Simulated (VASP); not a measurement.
A run of VASP 6.6.1 is set up as follows.

File INCAR:

```
SYSTEM = B2O3
ALGO = Normal
EDIFF = 1E-8
ENCUT = 600
IBRION = 8
ISIF = 2
ISMEAR = 0
LASPH = .True.
LCHARG = .False.
LEPSILON = .True.
LREAL = .False.
LWAVE = .False.
NELM = 100
NSW = 1
PREC = Accurate
SIGMA = 0.02
```

The input KPOINTS:

```
k-points
0
Gamma
  6 6 6
  0 0 0
```

The input POSCAR:

```
B2O3
1.0
    3.9170000000     -2.3124800000      0.0000000000
    3.9170000000      2.3124800000      0.0000000000
    0.0000000000      0.0000000000      4.1358600000
B O
4 6
Direct
    0.0060600000      0.3243100000      0.5676400000
    0.9939400000      0.6756900000      0.0676400000
    0.3243100000      0.0060600000      0.0676400000
    0.6756900000      0.9939400000      0.5676400000
    0.7554100000      0.2445900000      0.5002900000
    0.2445900000      0.7554100000      0.0002900000
    0.9204800000      0.6603300000      0.4185200000
    0.0795200000      0.3396700000      0.9185200000
    0.6603300000      0.9204800000      0.9185200000
    0.3396700000      0.0795200000      0.4185200000
```

Potentials or basis: VASP PAW LDA potentials, release 64 (B, O).

Launch:

```bash
$ cat potpaw_LDA.64/B/POTCAR potpaw_LDA.64/O/POTCAR > POTCAR
$ mpirun -np 1 vasp_std > vasp.out
```

Predict the electronic dielectric tensor (diagonal).

3.11, 2.96, 3.01.

Estimate the Born charges (mean of the diagonal).

B +2.58; O -1.72 e.

What does it give for the highest phonon frequency at Γ, LO-TO splitting left out?

1227 cm⁻¹.

Born effective charge tensors (e):
atom 1, B
```
 2.88 -0.18  0.11
 0.14  2.40 -0.05
-0.05 -0.02  2.46
```
atom 2, B
```
 2.88 -0.18 -0.11
 0.14  2.40  0.05
 0.05  0.02  2.46
```
atom 3, B
```
 2.88  0.18  0.11
-0.14  2.40  0.05
-0.05  0.02  2.46
```
atom 4, B
```
 2.88  0.18 -0.11
-0.14  2.40 -0.05
 0.05 -0.02  2.46
```
atom 5, O
```
-2.97  0.00  0.00
 0.00 -1.11  0.04
 0.00  0.02 -1.09
```
atom 6, O
```
-2.97  0.00  0.00
 0.00 -1.11 -0.04
 0.00 -0.02 -1.09
```
atom 7, O
```
-1.40 -0.50  0.39
-0.52 -1.84 -0.10
 0.24 -0.16 -1.91
```
atom 8, O
```
-1.40 -0.50 -0.39
-0.52 -1.84  0.10
-0.24  0.16 -1.91
```
atom 9, O
```
-1.40  0.50  0.39
 0.52 -1.84  0.10
 0.24  0.16 -1.91
```
atom 10, O
```
-1.40  0.50 -0.39
 0.52 -1.84 -0.10
-0.24 -0.16 -1.91
```

The VASP run behind this (10 atoms in its input) took 39 min of wall time on one MPI rank of Intel Xeon Platinum 8488C (Sapphire Rapids). The host was shared with other jobs.
